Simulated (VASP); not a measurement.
# BaZn (Pm-3m) in VASP: single point with PBEsol

Aim: the single point of BaZn with PBEsol.

All numbers are computed with VASP 6.6.1; they aren't measurements. Logs are shortened: lines on timing, memory, paths and dates and some standing lists are left out, and cuts for length are marked.

### 1 The cell of the first run

Symmetry: Pm-3m, No. 221, cubic system. Conventional cell: a = 4.006 Å, b = 4.006 Å, c = 4.006 Å, α = 90.00°, β = 90.00°, γ = 90.00°. Ba (site symmetry m-3m) has 8 Zn at 3.47 Å and 6 Ba at 4.01 Å within 4.6 Å. Zn (site symmetry m-3m) has 8 Ba at 3.47 Å and 6 Zn at 4.01 Å within 4.6 Å.

### 2 Single point, PBEsol

INCAR

```
SYSTEM = BaZn
PREC     = Accurate       ! precision mode
ENCUT    = 500            ! plane-wave cutoff, eV
EDIFF    = 1E-6           ! SCF threshold, eV
ISMEAR   = -1             ! smearing method
SIGMA    = 0.1            ! smearing width, eV
LREAL    = .FALSE.        ! projectors in reciprocal space
LASPH    = .TRUE.         ! aspherical terms in the spheres
NELM     = 120            ! most SCF steps
ALGO     = Normal         ! electronic algorithm
ISIF     = 2              ! what is computed and relaxed
LWAVE    = .FALSE.        ! write WAVECAR
LCHARG   = .TRUE.         ! write CHGCAR
GGA      = PS             ! functional
LELF     = .TRUE.         ! ELF
LVHAR    = .TRUE.       
NBANDS   = 18             ! bands
GGA_COMPAT= .FALSE.
```

KPOINTS

```
regular mesh
0
G
  6 6 6
  0 0 0
```

POSCAR

```
BaZn
1.0
    4.0061355317      0.0000000000      0.0000000000
    0.0000000000      4.0061355317      0.0000000000
    0.0000000000      0.0000000000      4.0061355317
Ba Zn
1 1
Direct
    0.0000000000      0.0000000000      0.0000000000
    0.5000000000      0.5000000000      0.5000000000
```

Potentials or basis: VASP PAW PBE potentials, release 64 (Ba_sv, Zn).

On the command line:

```bash
$ cat potpaw_PBE.64/Ba_sv/POTCAR potpaw_PBE.64/Zn/POTCAR > POTCAR
$ mpirun -np 1 vasp_std > vasp.out
```

OUTCAR:

```text
SYSTEM = BaZn
   PREC = Accurate
   ENCUT = 500
   EDIFF = 1E-6
   ISMEAR = -1
   LREAL = .FALSE.
   LASPH = .TRUE.
   NELM = 120
   ISIF = 2
   GGA = PS

 ion  position               nearest neighbor table
   1  0.000  0.000  0.000-   2 3.47   2 3.47   2 3.47   2 3.47   2 3.47   2 3.47   2 3.47   2 3.47

   2  0.500  0.500  0.500-   1 3.47   1 3.47   1 3.47   1 3.47   1 3.47   1 3.47   1 3.47   1 3.47

  LATTYP: Found a simple cubic cell.
 ALAT       =     4.0061355317

  Lattice vectors:

 A1 = (   4.0061355317,   0.0000000000,   0.0000000000)
 A2 = (   0.0000000000,   4.0061355317,   0.0000000000)
 A3 = (   0.0000000000,   0.0000000000,   4.0061355317)

Analysis of symmetry for initial positions (statically):
=====================================================================
 Subroutine PRICEL returns:
 Original cell was already a primitive cell.

 Routine SETGRP: Setting up the symmetry group for a
 simple cubic supercell.

 Subroutine GETGRP returns: Found 48 space group operations
 (whereof 48 operations were pure point group operations)
 out of a pool of 48 trial point group operations.

The static configuration has the point symmetry O_h .

Analysis of symmetry for dynamics (positions and initial velocities):
=====================================================================
 Subroutine PRICEL returns:
 Original cell was already a primitive cell.

 Routine SETGRP: Setting up the symmetry group for a
 simple cubic supercell.

 Subroutine GETGRP returns: Found 48 space group operations
 (whereof 48 operations were pure point group operations)
 out of a pool of 48 trial point group operations.

The dynamic configuration has the point symmetry O_h .

 Subroutine INISYM returns: Found 48 space group operations
 (whereof 48 operations are pure point group operations),
 and found     1 'primitive' translations

----------------------------------------------------------------------------------------

                                     Primitive cell

  volume of cell :      64.2950

  direct lattice vectors                    reciprocal lattice vectors
     4.006135532  0.000000000  0.000000000     0.249617117  0.000000000  0.000000000
     0.000000000  4.006135532  0.000000000     0.000000000  0.249617117  0.000000000
     0.000000000  0.000000000  4.006135532     0.000000000  0.000000000  0.249617117

  length of vectors
     4.006135532  4.006135532  4.006135532     0.249617117  0.249617117  0.249617117

  position of ions in fractional coordinates (direct lattice)
     0.000000000  0.000000000  0.000000000
     0.500000000  0.500000000  0.500000000

  ion indices of the primitive-cell ions
   primitive index   ion index
                 1           1
                 2           2

----------------------------------------------------------------------------------------

 KPOINTS: regular mesh

Automatic generation of k-mesh.
 Grid dimensions read from file:
 generate k-points for:    6    6    6

 Generating k-lattice:

  Cartesian coordinates                     Fractional coordinates (reciprocal lattice)
     0.041602853  0.000000000  0.000000000     0.166666667  0.000000000  0.000000000
     0.000000000  0.041602853  0.000000000     0.000000000  0.166666667  0.000000000
     0.000000000  0.000000000  0.041602853     0.000000000  0.000000000  0.166666667

  Length of vectors
     0.041602853  0.041602853  0.041602853

  Shift w.r.t. Gamma in fractional coordinates (k-lattice)
     0.000000000  0.000000000  0.000000000

 Subroutine IBZKPT returns following result:
 ===========================================

 Found     20 irreducible k-points:

 Following reciprocal coordinates:
            Coordinates               Weight
  0.000000  0.000000  0.000000      1.000000
  0.166667  0.000000  0.000000      6.000000
  0.333333  0.000000  0.000000      6.000000
  0.500000  0.000000  0.000000      3.000000
  0.166667  0.166667  0.000000     12.000000
  0.333333  0.166667  0.000000     24.000000
[... 12 lines left out ...]
  0.500000  0.500000  0.333333      6.000000
  0.500000  0.500000  0.500000      1.000000
   k-points           NKPTS =     20   k-points in BZ     NKDIM =     20   number of bands    NBANDS=     18
   number of dos      NEDOS =    301   number of ions     NIONS =      2
   total plane-waves  NPLWV =  27000
   dimension x,y,z NGX =    30 NGY =   30 NGZ =   30
   dimension x,y,z NGXF=    60 NGYF=   60 NGZF=   60
   ions per type =               1   1
   NGX,Y,Z   is equivalent  to a cutoff of  12.45, 12.45, 12.45 a.u.
   NGXF,Y,Z  is equivalent  to a cutoff of  24.90, 24.90, 24.90 a.u.
 SYSTEM =  BaZn
   PREC   = accura    normal or accurate (medium, high low for compatibility)
   ISTART =      0    job   : 0-new  1-cont  2-samecut
   ICHARG =      2    charge: 1-file 2-atom 10-const
   ISPIN  =      1    spin polarized calculation?
   LNONCOLLINEAR =      F non collinear calculations
   LSORBIT =      F    spin-orbit coupling
   LASPH  =      T    aspherical Exc in radial PAW
   ENCUT  =  500.0 eV  36.75 Ry    6.06 a.u.   7.30  7.30  7.30*2*pi/ulx,y,z
   NELM   =    120;   NELMIN=  2; NELMDL= -5     # of ELM steps
   EDIFF  = 0.1E-05   stopping-criterion for ELM
   LREAL  =      F    real-space projection
   EDIFFG = 0.1E-04   stopping-criterion for IOM
   NSW    =      0    number of steps for IOM
   IBRION =     -1    ionic relax: 0-MD 1-quasi-New 2-CG
   NFREE  =      0    steps in history (QN), initial steepest desc. (CG)
   ISIF   =      2    stress and relaxation
   ISYM   =      2    0-nonsym 1-usesym 2-fastsym
   POTIM  = 0.5000    time-step for ionic-motion
   TEBEG  =    0.0;   TEEND  =   0.0 temperature during run
   PSTRESS=    0.0 pullay stress
   NELECT =      22.0000    total number of electrons
   NUPDOWN=      -1.0000    fix difference up-down
   EMIN   =  10.00;   EMAX   =-10.00  energy-range for DOS
   EFERMI =   0.00;   METHOD = LEGACY
   ISMEAR =    -1;   SIGMA  =   0.10  broadening in eV -4-tet -1-fermi 0-gaus
   EFERMI_NEDOS =   21; number of points for ismear=-14 and -15
   IALGO  =     38    algorithm
   IMIX   =      4    mixing-type and parameters
     AMIX     =   0.40;   BMIX     =  1.00
     AMIX_MAG =   1.60;   BMIX_MAG =  1.00
  volume/ion in A,a.u.               =      32.15       216.94
  Fermi-wavevector in a.u.,A,eV,Ry     =   1.145047  2.163826 17.839051  1.311133
  Thomas-Fermi vector in A             =   2.281737
   LORBIT       =      0    0 simple, 1 ext, 2 COOP (PROOUT), +10 PAW based schemes
   GGA     = PS    functional components
   LHFCALC =     F    Hartree Fock is set to
   AEXX    =    0.0000 exact exchange contribution
   IVDW    =     0    specifies the selected vdW correction
   LEPSILON=     F    determine dielectric tensor
   LRPA    =     F    only Hartree local field effects (RPA)
 non-spin polarized calculation
  energy-cutoff  :      500.00
  volume of cell :       64.29
 maximum number of plane-waves:      1654
 NGX is ok and might be reduce to    30
   NGX = 15   NGY = 15   NGZ = 15

 number of electron      22.0000037 magnetization

 Free energy of the ion-electron system (eV)
  ---------------------------------------------------
  ext. energy  EPLUGINS =         0.00000000
  ---------------------------------------------------
  free energy    TOTEN  =        -4.00113190 eV

  energy without entropy =       -3.95802832  energy(sigma->0) =       -3.97958011

 E-fermi :   2.2311     XC(G=0):  -9.2321

 val. band max:        1.9799119356   @ k =   0.3333   0.3333   0.1667
 cond. band min:       2.3056962797   @ k =   0.5000   0.5000   0.1667
 fundamental gap:      0.3257843441
 Fermi energy:         2.2311433406

 k-point     1 :       0.0000    0.0000    0.0000
  band No.  band energies     occupation
      1     -25.9159      2.00000
      2     -10.8448      2.00000
      3     -10.8448      2.00000
      4     -10.8448      2.00000
      5      -4.7799      2.00000
      6      -4.7799      2.00000
[... 10 lines left out ...]
     17       7.4520      0.00000
     18       7.4520      0.00000

 k-point     2 :       0.1667    0.0000    0.0000
  band No.  band energies     occupation
      1     -25.9019      2.00000
      2     -11.0550      2.00000
      3     -10.8278      2.00000
      4     -10.8278      2.00000
      5      -4.7743      2.00000
      6      -4.7528      2.00000
[... 10 lines left out ...]
     17       8.4913      0.00000
     18       8.4913      0.00000

 k-point     3 :       0.3333    0.0000    0.0000
  band No.  band energies     occupation
      1     -25.8738      2.00000
      2     -11.4368      2.00000
      3     -10.7935      2.00000
      4     -10.7935      2.00000
      5      -4.7634      2.00000
      6      -4.7010      2.00000
[... 10 lines left out ...]
     17       8.9791      0.00000
     18       9.9179      0.00000

 k-point     4 :       0.5000    0.0000    0.0000
  band No.  band energies     occupation
      1     -25.8596      2.00000
      2     -11.6122      2.00000
      3     -10.7762      2.00000
      4     -10.7762      2.00000
      5      -4.7579      2.00000
      6      -4.6949      2.00000
[... 291 lines left out ...]
      4     -11.2145      2.00000
      5      -4.7336      2.00000
      6      -4.7144      2.00000
[... 10 lines left out ...]
     17       9.5276      0.00000
     18      11.6741      0.00000

 k-point    19 :       0.5000    0.5000    0.3333
  band No.  band energies     occupation
      1     -25.7677      2.00000
      2     -11.3755      2.00000
      3     -11.3755      2.00000
      4     -11.1972      2.00000
      5      -4.7092      2.00000
      6      -4.7066      2.00000
[... 10 lines left out ...]
     17       9.3175      0.00000
     18      10.5742      0.00000

 k-point    20 :       0.5000    0.5000    0.5000
  band No.  band energies     occupation
      1     -25.7546      2.00000
      2     -11.3490      2.00000
      3     -11.3490      2.00000
      4     -11.3490      2.00000
      5      -4.6939      2.00000
      6      -4.6939      2.00000
[... 10 lines left out ...]
     17       9.3729      0.00000
     18       9.3729      0.00000

------------------------ aborting loop because EDIFF is reached ----------------------------------------

  FORCE on cell =-STRESS in cart. coord.  units (eV):
  Direction    XX          YY          ZZ          XY          YZ          ZX
  --------------------------------------------------------------------------------------
  -------------------------------------------------------------------------------------
  Total        0.1518456      0.1518456      0.1518456      0.0000000      0.0000000      0.0000000
  in kB        3.7838670      3.7838670      3.7838670      0.0000000      0.0000000      0.0000000
  external PRESSURE =       3.7838670 kB  Pullay stress =       0.0000000 kB

 VOLUME and BASIS-vectors are now :
 -----------------------------------------------------------------------------
  energy-cutoff  :      500.00
  volume of cell :       64.29
      direct lattice vectors                 reciprocal lattice vectors
     4.006135532  0.000000000  0.000000000     0.249617117  0.000000000  0.000000000
     0.000000000  4.006135532  0.000000000     0.000000000  0.249617117  0.000000000
     0.000000000  0.000000000  4.006135532     0.000000000  0.000000000  0.249617117

 POSITION                                       TOTAL-FORCE (eV/Angst)
 -----------------------------------------------------------------------------------
      0.00000      0.00000      0.00000         0.000000      0.000000      0.000000
      2.00307      2.00307      2.00307         0.000000      0.000000      0.000000
 -----------------------------------------------------------------------------------
    total drift:                                0.000000      0.000000      0.000000

  FREE ENERGIE OF THE ION-ELECTRON SYSTEM (eV)
  ---------------------------------------------------
  free  energy   TOTEN  =        -4.0011318999 eV

  energy  without entropy=       -3.9580283195  energy(sigma->0) =       -3.97958011
```

It used 16 s of CPU time on 1 thread of Intel Xeon 8481C, with other jobs on the host.

Results:

* Free energy: -4.0011 eV
* Pressure: 0.4 GPa
* Band gap on the k mesh: zero (bands 11 and 12 overlap by 2.23 eV)

Caveat: the PAW data sets were made with another functional, which shifts forces and pressure a little; spin-orbit coupling is left out, which moves the levels of the heavy elements.

The gap in the log of VASP goes by the Fermi energy; the results here count the filled bands.